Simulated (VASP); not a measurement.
# Shielding tensors and field gradients of BaF2, part 2 of 3

Wanted: the shieldings and field gradients at the nuclei of BaF2. The cell has space group P6_3/mmc, a computed entry that need not be the common form of this compound. The start is a computed cell from the Materials Project.

VASP 6.6.1, plane waves and PAW; the level of theory is named at each step.

So far. Step 2 (Ground state): The cell has a gap of 5.64 eV on this mesh and a pressure of -6.6 GPa, which holds the misfit of the given cell and coordinates with this functional, and any error of cutoff, mesh and data sets. Spin-orbit coupling is left out, which can shift or reorder these edges.

### Step 3. Shielding tensors

This step: chemical shifts by linear response (GIPAW), LDA; plane waves and PAW (Ba_sv, F) (VASP 6.6.1).

LCHIMAG computes the induced currents by linear response. It needs tightly converged orbitals and a cutoff well above the default; LEFG adds the field gradients at no cost.

The input, INCAR:

```
SYSTEM = BaF2
PREC = Accurate
ENCUT = 560
EDIFF = 1E-09
NELM = 100
ISMEAR = 0
SIGMA = 0.01
LREAL = .FALSE.
ALGO = Normal
GGA = CA
NBANDS = 30
LWAVE = .FALSE.
LCHARG = .FALSE.
KPAR = 2
LCHIMAG = .TRUE.
LEFG = .TRUE.
DQ = 0.001
ICHIBARE = 1
LNMR_SYM_RED = .TRUE.
```

The input, POSCAR:

```
BaF2
1.0
    4.4553904660      0.0000000000      0.0000000000
   -2.2276952330      3.8584813274      0.0000000000
    0.0000000000      0.0000000000      6.2166700000
Ba F
2 4
Direct
    0.6666666667      0.3333333333      0.7500000000
    0.3333333333      0.6666666667      0.2500000000
    0.3333333333      0.6666666667      0.7500000000
    0.6666666667      0.3333333333      0.2500000000
    0.0000000000      0.0000000000      0.0000000000
    0.0000000000      0.0000000000      0.5000000000
```

The input, KPOINTS:

```
Automatic mesh
0
Gamma
5 5 3
0 0 0
```

PAW data sets: Ba_sv and F (LDA family, release 64).

Launch:

```bash
$ mpirun -np 2 vasp_std
```

Log:

```text
[banner, memory and clock lines left out]
running    2 mpi-ranks, on    1 nodes
 distrk:  each k-point on    1 cores,    2 groups
 distr:  one band on    1 cores,    1 groups

 POSCAR found type information on POSCAR BaF
 POSCAR found :  2 types and       6 ions
 LDA part: xc-table for (Slater(with rela. corr.)+CA(PZ))
 , standard interpolation
 POSCAR, INCAR and KPOINTS ok, starting setup
 FFT: planning ... GRIDC
 FFT: planning ... GRID_SOFT
 FFT: planning ... GRID
 WAVECAR not read
 entering main loop
       N       E                     dE             d eps       ncg     rms          rms(c)
DAV:   1     0.340724689138E+03    0.34072E+03   -0.26130E+04   600   0.159E+03
DAV:   2    -0.187881789008E+02   -0.35951E+03   -0.34760E+03   832   0.331E+02
DAV:   3    -0.386173001760E+02   -0.19829E+02   -0.19699E+02   728   0.834E+01
DAV:   4    -0.395014961792E+02   -0.88420E+00   -0.88376E+00   918   0.138E+01
DAV:   5    -0.395073532684E+02   -0.58571E-02   -0.58568E-02   704   0.135E+00    0.110E+01
DAV:   6    -0.365933676175E+02    0.29140E+01   -0.14448E+01   684   0.243E+01    0.570E+00
DAV:   7    -0.365291132402E+02    0.64254E-01   -0.90960E-01   800   0.579E+00    0.290E+00
DAV:   8    -0.364707868980E+02    0.58326E-01   -0.12023E-01   694   0.260E+00    0.552E-01
DAV:   9    -0.364678446327E+02    0.29423E-02   -0.15625E-02   824   0.735E-01    0.149E-01
DAV:  10    -0.364681748866E+02   -0.33025E-03   -0.18156E-03   742   0.264E-01    0.690E-02
DAV:  11    -0.364681946455E+02   -0.19759E-04   -0.33244E-04   776   0.132E-01    0.256E-02
DAV:  12    -0.364681873706E+02    0.72749E-05   -0.10692E-04   784   0.604E-02    0.825E-03
DAV:  13    -0.364681871485E+02    0.22206E-06   -0.11056E-05   720   0.204E-02    0.555E-03
DAV:  14    -0.364681865760E+02    0.57258E-06   -0.36075E-06   708   0.140E-02    0.728E-04
DAV:  15    -0.364681865850E+02   -0.90427E-08   -0.20202E-07   708   0.287E-03    0.306E-04
DAV:  16    -0.364681865845E+02    0.53160E-09   -0.97310E-09   756   0.603E-04
ion   1
     0.0000000     0.0000000    -0.0000000    -1.9030265     0.0000000    -0.0000000
     0.0000600     0.0000000    -0.0000000    -1.9030265     0.0000000    -0.0000000
     0.0000826     0.0000000    -0.0000000    -1.9030265     0.0000000    -0.0000000
     0.0001137     0.0000000    -0.0000000    -1.9030265     0.0000000    -0.0000000
     0.0001566     0.0000000    -0.0000000    -1.9030265     0.0000000    -0.0000000

     0.0000000     0.0000000    -0.0000000  -156.4201211     0.0000000    -0.0000001
     0.0000600     0.0000000    -0.0000000  -156.3778557     0.0000000    -0.0000001
     0.0000826     0.0000000    -0.0000000  -156.3561991     0.0000000    -0.0000001
     0.0001137     0.0000000    -0.0000000  -156.3222375     0.0000000    -0.0000001
     0.0001566     0.0000000    -0.0000000  -156.2692125     0.0000000    -0.0000001

ion   2
     0.0000000     0.0000000    -0.0000000    -1.9030265    -0.0000000    -0.0000000
     0.0000600     0.0000000    -0.0000000    -1.9030265    -0.0000000    -0.0000000
     0.0000826     0.0000000    -0.0000000    -1.9030265    -0.0000000    -0.0000000
     0.0001137     0.0000000    -0.0000000    -1.9030265    -0.0000000    -0.0000000
     0.0001566     0.0000000    -0.0000000    -1.9030265    -0.0000000    -0.0000000

     0.0000000     0.0000000    -0.0000000  -156.4201211    -0.0000000    -0.0000001
     0.0000600     0.0000000    -0.0000000  -156.3778557    -0.0000000    -0.0000001
     0.0000826     0.0000000    -0.0000000  -156.3561991    -0.0000000    -0.0000001
     0.0001137     0.0000000    -0.0000000  -156.3222375    -0.0000000    -0.0000001
     0.0001566     0.0000000    -0.0000000  -156.2692125    -0.0000000    -0.0000001

ion   3
     0.0000000     0.0000000    -0.0000000    -5.5081000    -0.0000000    -0.0000000
     0.0000310     0.0000000    -0.0000000    -5.5081000    -0.0000000    -0.0000000
     0.0000427     0.0000000    -0.0000000    -5.5081000    -0.0000000    -0.0000000
     0.0000588     0.0000000    -0.0000000    -5.5080999    -0.0000000    -0.0000000
     0.0000810     0.0000000    -0.0000000    -5.5080997    -0.0000000    -0.0000000

     0.0000000     0.0000000    -0.0000000   -20.3982272    -0.0000000    -0.0000000
     0.0000310     0.0000000    -0.0000000   -20.3982196    -0.0000000    -0.0000000
     0.0000427     0.0000000    -0.0000000   -20.3982146    -0.0000000    -0.0000000
     0.0000588     0.0000000    -0.0000000   -20.3982060    -0.0000000    -0.0000000
     0.0000810     0.0000000    -0.0000000   -20.3981918    -0.0000000    -0.0000000

ion   4
     0.0000000     0.0000000     0.0000000    -5.5081000    -0.0000000    -0.0000000
     0.0000310     0.0000000     0.0000000    -5.5081000    -0.0000000    -0.0000000
     0.0000427     0.0000000     0.0000000    -5.5081000    -0.0000000    -0.0000000
     0.0000588     0.0000000     0.0000000    -5.5080999    -0.0000000    -0.0000000
     0.0000810     0.0000000     0.0000000    -5.5080997    -0.0000000    -0.0000000

     0.0000000     0.0000000     0.0000000   -20.3982272    -0.0000000    -0.0000000
     0.0000310     0.0000000     0.0000000   -20.3982196    -0.0000000    -0.0000000
     0.0000427     0.0000000     0.0000000   -20.3982146    -0.0000000    -0.0000000
     0.0000588     0.0000000     0.0000000   -20.3982060    -0.0000000    -0.0000000
     0.0000810     0.0000000     0.0000000   -20.3981918    -0.0000000    -0.0000000

ion   5
     0.0000000     0.0000000    -0.0000000     4.3773928    -0.0000000    -0.0000000
     0.0000310     0.0000000    -0.0000000     4.3773927    -0.0000000    -0.0000000
     0.0000427     0.0000000    -0.0000000     4.3773927    -0.0000000    -0.0000000
     0.0000588     0.0000000    -0.0000000     4.3773926    -0.0000000    -0.0000000
     0.0000810     0.0000000    -0.0000000     4.3773925    -0.0000000    -0.0000000

     0.0000000     0.0000000    -0.0000000    17.5787927    -0.0000000    -0.0000000
     0.0000310     0.0000000    -0.0000000    17.5787860    -0.0000000    -0.0000000
     0.0000427     0.0000000    -0.0000000    17.5787815    -0.0000000    -0.0000000
     0.0000588     0.0000000    -0.0000000    17.5787740    -0.0000000    -0.0000000
     0.0000810     0.0000000    -0.0000000    17.5787613    -0.0000000    -0.0000000

ion   6
     0.0000000     0.0000000     0.0000000     4.3773928     0.0000000    -0.0000000
     0.0000310     0.0000000     0.0000000     4.3773927     0.0000000    -0.0000000
     0.0000427     0.0000000     0.0000000     4.3773927     0.0000000    -0.0000000
     0.0000588     0.0000000     0.0000000     4.3773926     0.0000000    -0.0000000
[...]
DAV:   4    -0.877646499813E+03   -0.44629E-06   -0.44637E-06  1570   0.637E-03
DAV:   5    -0.877646499817E+03   -0.31361E-08   -0.30472E-08  1208   0.647E-04
DAV:   6    -0.877646499817E+03    0.19327E-11   -0.28664E-10   850   0.665E-05
       N       E                     dE             d eps       ncg     rms
RMM:   1    -0.160377146732E+03   -0.16038E+03   -0.19834E+02  1646   0.679E+01
RMM:   2    -0.165733160431E+03   -0.53560E+01   -0.16877E+01  1993   0.106E+01
RMM:   3    -0.166219155286E+03   -0.48599E+00   -0.56491E-01  1969   0.198E+00
RMM:   4    -0.166245451594E+03   -0.26296E-01   -0.81026E-02  2037   0.510E-01
RMM:   5    -0.166246520848E+03   -0.10693E-02   -0.91917E-04  1970   0.758E-02
RMM:   6    -0.166246558360E+03   -0.37512E-04   -0.10679E-04  1938   0.198E-02
RMM:   7    -0.166246560806E+03   -0.24456E-05   -0.38014E-06  1869   0.454E-03
RMM:   8    -0.166246560938E+03   -0.13185E-06   -0.31805E-07  1817   0.109E-03
RMM:   9    -0.166246560946E+03   -0.85675E-08   -0.11845E-08  1453   0.262E-04
RMM:  10    -0.166246560947E+03   -0.44008E-09   -0.96093E-10   844   0.904E-05
BDIR= 3  IDIR= 1  IQ=  0
DAV:   1    -0.877643509465E+03   -0.87764E+03   -0.45135E-10   864   0.144E-04
DAV:   2    -0.877643509465E+03    0.77648E-10   -0.71470E-11   846   0.441E-05
       N       E                     dE             d eps       ncg     rms
RMM:   1    -0.160371478072E+03   -0.16037E+03   -0.19830E+02  1645   0.679E+01
RMM:   2    -0.165724369853E+03   -0.53529E+01   -0.16863E+01  1993   0.106E+01
RMM:   3    -0.166210202219E+03   -0.48583E+00   -0.56446E-01  1967   0.198E+00
RMM:   4    -0.166236467799E+03   -0.26266E-01   -0.80955E-02  2030   0.509E-01
RMM:   5    -0.166237534354E+03   -0.10666E-02   -0.91604E-04  1958   0.757E-02
RMM:   6    -0.166237571846E+03   -0.37492E-04   -0.10678E-04  1921   0.198E-02
RMM:   7    -0.166237574289E+03   -0.24431E-05   -0.37642E-06  1838   0.452E-03
RMM:   8    -0.166237574421E+03   -0.13234E-06   -0.31808E-07  1792   0.109E-03
RMM:   9    -0.166237574430E+03   -0.87657E-08   -0.11761E-08  1425   0.263E-04
RMM:  10    -0.166237574430E+03   -0.43994E-09   -0.93692E-10   817   0.906E-05
BDIR= 3  IDIR= 1  IQ=  1
DAV:   1    -0.877640022288E+03   -0.87764E+03   -0.46523E-02  1164   0.120E+00
DAV:   2    -0.877640508261E+03   -0.48597E-03   -0.48597E-03  1492   0.291E-01
DAV:   3    -0.877640518702E+03   -0.10441E-04   -0.10441E-04  1368   0.368E-02
DAV:   4    -0.877640519123E+03   -0.42124E-06   -0.42135E-06  1570   0.612E-03
DAV:   5    -0.877640519126E+03   -0.31704E-08   -0.30119E-08  1226   0.626E-04
DAV:   6    -0.877640519126E+03   -0.29559E-11   -0.29178E-10   866   0.636E-05
       N       E                     dE             d eps       ncg     rms
RMM:   1    -0.160365411050E+03   -0.16037E+03   -0.19825E+02  1645   0.679E+01
RMM:   2    -0.165714421559E+03   -0.53490E+01   -0.16844E+01  1992   0.106E+01
RMM:   3    -0.166199999359E+03   -0.48558E+00   -0.56379E-01  1968   0.198E+00
RMM:   4    -0.166226213920E+03   -0.26215E-01   -0.80753E-02  2036   0.509E-01
RMM:   5    -0.166227283640E+03   -0.10697E-02   -0.92602E-04  1971   0.759E-02
RMM:   6    -0.166227321122E+03   -0.37482E-04   -0.10666E-04  1942   0.197E-02
RMM:   7    -0.166227323552E+03   -0.24303E-05   -0.37414E-06  1863   0.451E-03
RMM:   8    -0.166227323685E+03   -0.13256E-06   -0.32178E-07  1820   0.109E-03
RMM:   9    -0.166227323693E+03   -0.86836E-08   -0.11876E-08  1444   0.260E-04
RMM:  10    -0.166227323694E+03   -0.44435E-09   -0.96911E-10   833   0.899E-05
BDIR= 3  IDIR= 2  IQ= -1
DAV:   1    -0.877652305857E+03   -0.87765E+03   -0.46695E-02  1164   0.120E+00
DAV:   2    -0.877652794855E+03   -0.48900E-03   -0.48900E-03  1504   0.291E-01
DAV:   3    -0.877652803792E+03   -0.89377E-05   -0.89376E-05  1386   0.340E-02
DAV:   4    -0.877652804057E+03   -0.26452E-06   -0.26438E-06  1526   0.495E-03
DAV:   5    -0.877652804059E+03   -0.23547E-08   -0.23730E-08  1234   0.487E-04
DAV:   6    -0.877652804059E+03   -0.10471E-09   -0.64259E-10   858   0.549E-05
       N       E                     dE             d eps       ncg     rms
RMM:   1    -0.160363334024E+03   -0.16036E+03   -0.19833E+02  1648   0.679E+01
RMM:   2    -0.165737641440E+03   -0.53743E+01   -0.17023E+01  1985   0.105E+01
RMM:   3    -0.166203520162E+03   -0.46588E+00   -0.57234E-01  1955   0.195E+00
RMM:   4    -0.166226637937E+03   -0.23118E-01   -0.68681E-02  2015   0.471E-01
RMM:   5    -0.166227575884E+03   -0.93795E-03   -0.92843E-04  1934   0.762E-02
RMM:   6    -0.166227611095E+03   -0.35212E-04   -0.10544E-04  1866   0.197E-02
RMM:   7    -0.166227613409E+03   -0.23139E-05   -0.36926E-06  1760   0.457E-03
RMM:   8    -0.166227613528E+03   -0.11852E-06   -0.28714E-07  1718   0.110E-03
RMM:   9    -0.166227613538E+03   -0.10434E-07   -0.15233E-08  1383   0.278E-04
RMM:  10    -0.166227613539E+03   -0.88136E-09   -0.22690E-09   836   0.976E-05
BDIR= 3  IDIR= 2  IQ=  0
DAV:   1    -0.877643509465E+03   -0.87764E+03   -0.45124E-10   864   0.144E-04
DAV:   2    -0.877643509465E+03   -0.71736E-10   -0.71414E-11   846   0.441E-05
       N       E                     dE             d eps       ncg     rms
RMM:   1    -0.160375168669E+03   -0.16038E+03   -0.19834E+02  1647   0.679E+01
RMM:   2    -0.165747826825E+03   -0.53727E+01   -0.17006E+01  1985   0.105E+01
RMM:   3    -0.166213647841E+03   -0.46582E+00   -0.57215E-01  1954   0.195E+00
RMM:   4    -0.166236605950E+03   -0.22958E-01   -0.68262E-02  2006   0.470E-01
RMM:   5    -0.166237537133E+03   -0.93118E-03   -0.92580E-04  1930   0.760E-02
RMM:   6    -0.166237571983E+03   -0.34851E-04   -0.10369E-04  1852   0.197E-02
RMM:   7    -0.166237574286E+03   -0.23030E-05   -0.36997E-06  1751   0.458E-03
RMM:   8    -0.166237574405E+03   -0.11869E-06   -0.28664E-07  1700   0.111E-03
RMM:   9    -0.166237574416E+03   -0.10441E-07   -0.15250E-08  1367   0.279E-04
RMM:  10    -0.166237574416E+03   -0.87795E-09   -0.22597E-09   821   0.980E-05
BDIR= 3  IDIR= 2  IQ=  1
DAV:   1    -0.877633715452E+03   -0.87763E+03   -0.46712E-02  1170   0.120E+00
DAV:   2    -0.877634205633E+03   -0.49018E-03   -0.49018E-03  1504   0.292E-01
DAV:   3    -0.877634214641E+03   -0.90077E-05   -0.90073E-05  1380   0.343E-02
DAV:   4    -0.877634214909E+03   -0.26807E-06   -0.26799E-06  1532   0.500E-03
DAV:   5    -0.877634214912E+03   -0.25009E-08   -0.23996E-08  1228   0.494E-04
DAV:   6    -0.877634214911E+03    0.12960E-09   -0.64806E-10   858   0.563E-05
       N       E                     dE             d eps       ncg     rms
RMM:   1    -0.160386057483E+03   -0.16039E+03   -0.19834E+02  1646   0.679E+01
RMM:   2    -0.165756833403E+03   -0.53708E+01   -0.16987E+01  1985   0.105E+01
RMM:   3    -0.166222335502E+03   -0.46550E+00   -0.56956E-01  1954   0.195E+00
RMM:   4    -0.166245352220E+03   -0.23017E-01   -0.68512E-02  2015   0.470E-01
RMM:   5    -0.166246271844E+03   -0.91962E-03   -0.91578E-04  1936   0.755E-02
RMM:   6    -0.166246306196E+03   -0.34352E-04   -0.10148E-04  1860   0.195E-02
RMM:   7    -0.166246308493E+03   -0.22970E-05   -0.36796E-06  1761   0.458E-03
RMM:   8    -0.166246308612E+03   -0.11894E-06   -0.28763E-07  1712   0.111E-03
RMM:   9    -0.166246308623E+03   -0.10444E-07   -0.15242E-08  1388   0.279E-04
RMM:  10    -0.166246308624E+03   -0.87721E-09   -0.22547E-09   836   0.978E-05
       N       E                     dE             d eps       ncg     rms
RLQ:   1    -0.234329137838E+01   -0.23433E+01   -0.42680E+00  1539   0.822E+00
RLQ:   2    -0.244548145141E+01   -0.10219E+00   -0.23111E-01  1770   0.112E+00
RLQ:   3    -0.245057869890E+01   -0.50972E-02   -0.91156E-03  1786   0.207E-01
RLQ:   4    -0.245083719189E+01   -0.25849E-03   -0.49619E-04  1720   0.473E-02
RLQ:   5    -0.245085191354E+01   -0.14722E-04   -0.29057E-05  1648   0.108E-02
RLQ:   6    -0.245085261163E+01   -0.69808E-06   -0.12044E-06  1476   0.242E-03
RLQ:   7    -0.245085264986E+01   -0.38229E-07   -0.67039E-08  1359   0.586E-04
RLQ:   8    -0.245085265222E+01   -0.23668E-08   -0.39653E-09   998   0.164E-04
RLQ:   9    -0.245085265240E+01   -0.17817E-09   -0.28477E-10   668   0.727E-05
```

The job ended after 18 min (2 MPI ranks of AMD EPYC 7R43, shared host; peak memory 0.81 GiB).

(Continued in part 3 of 3.)

[Lines on the potential files, build, host, timing and source positions are cut from VASP's logs without a mark.]

[Logs are printed without paths, hosts, clocks, repeated set-up lines and the standing remarks that a program may print on its own settings, such as how far it seeks lower states.]

[Hosts, paths, dates, database ids (printed as entryN), source tags and the programs' standing remarks are cut or masked in the printed files.]
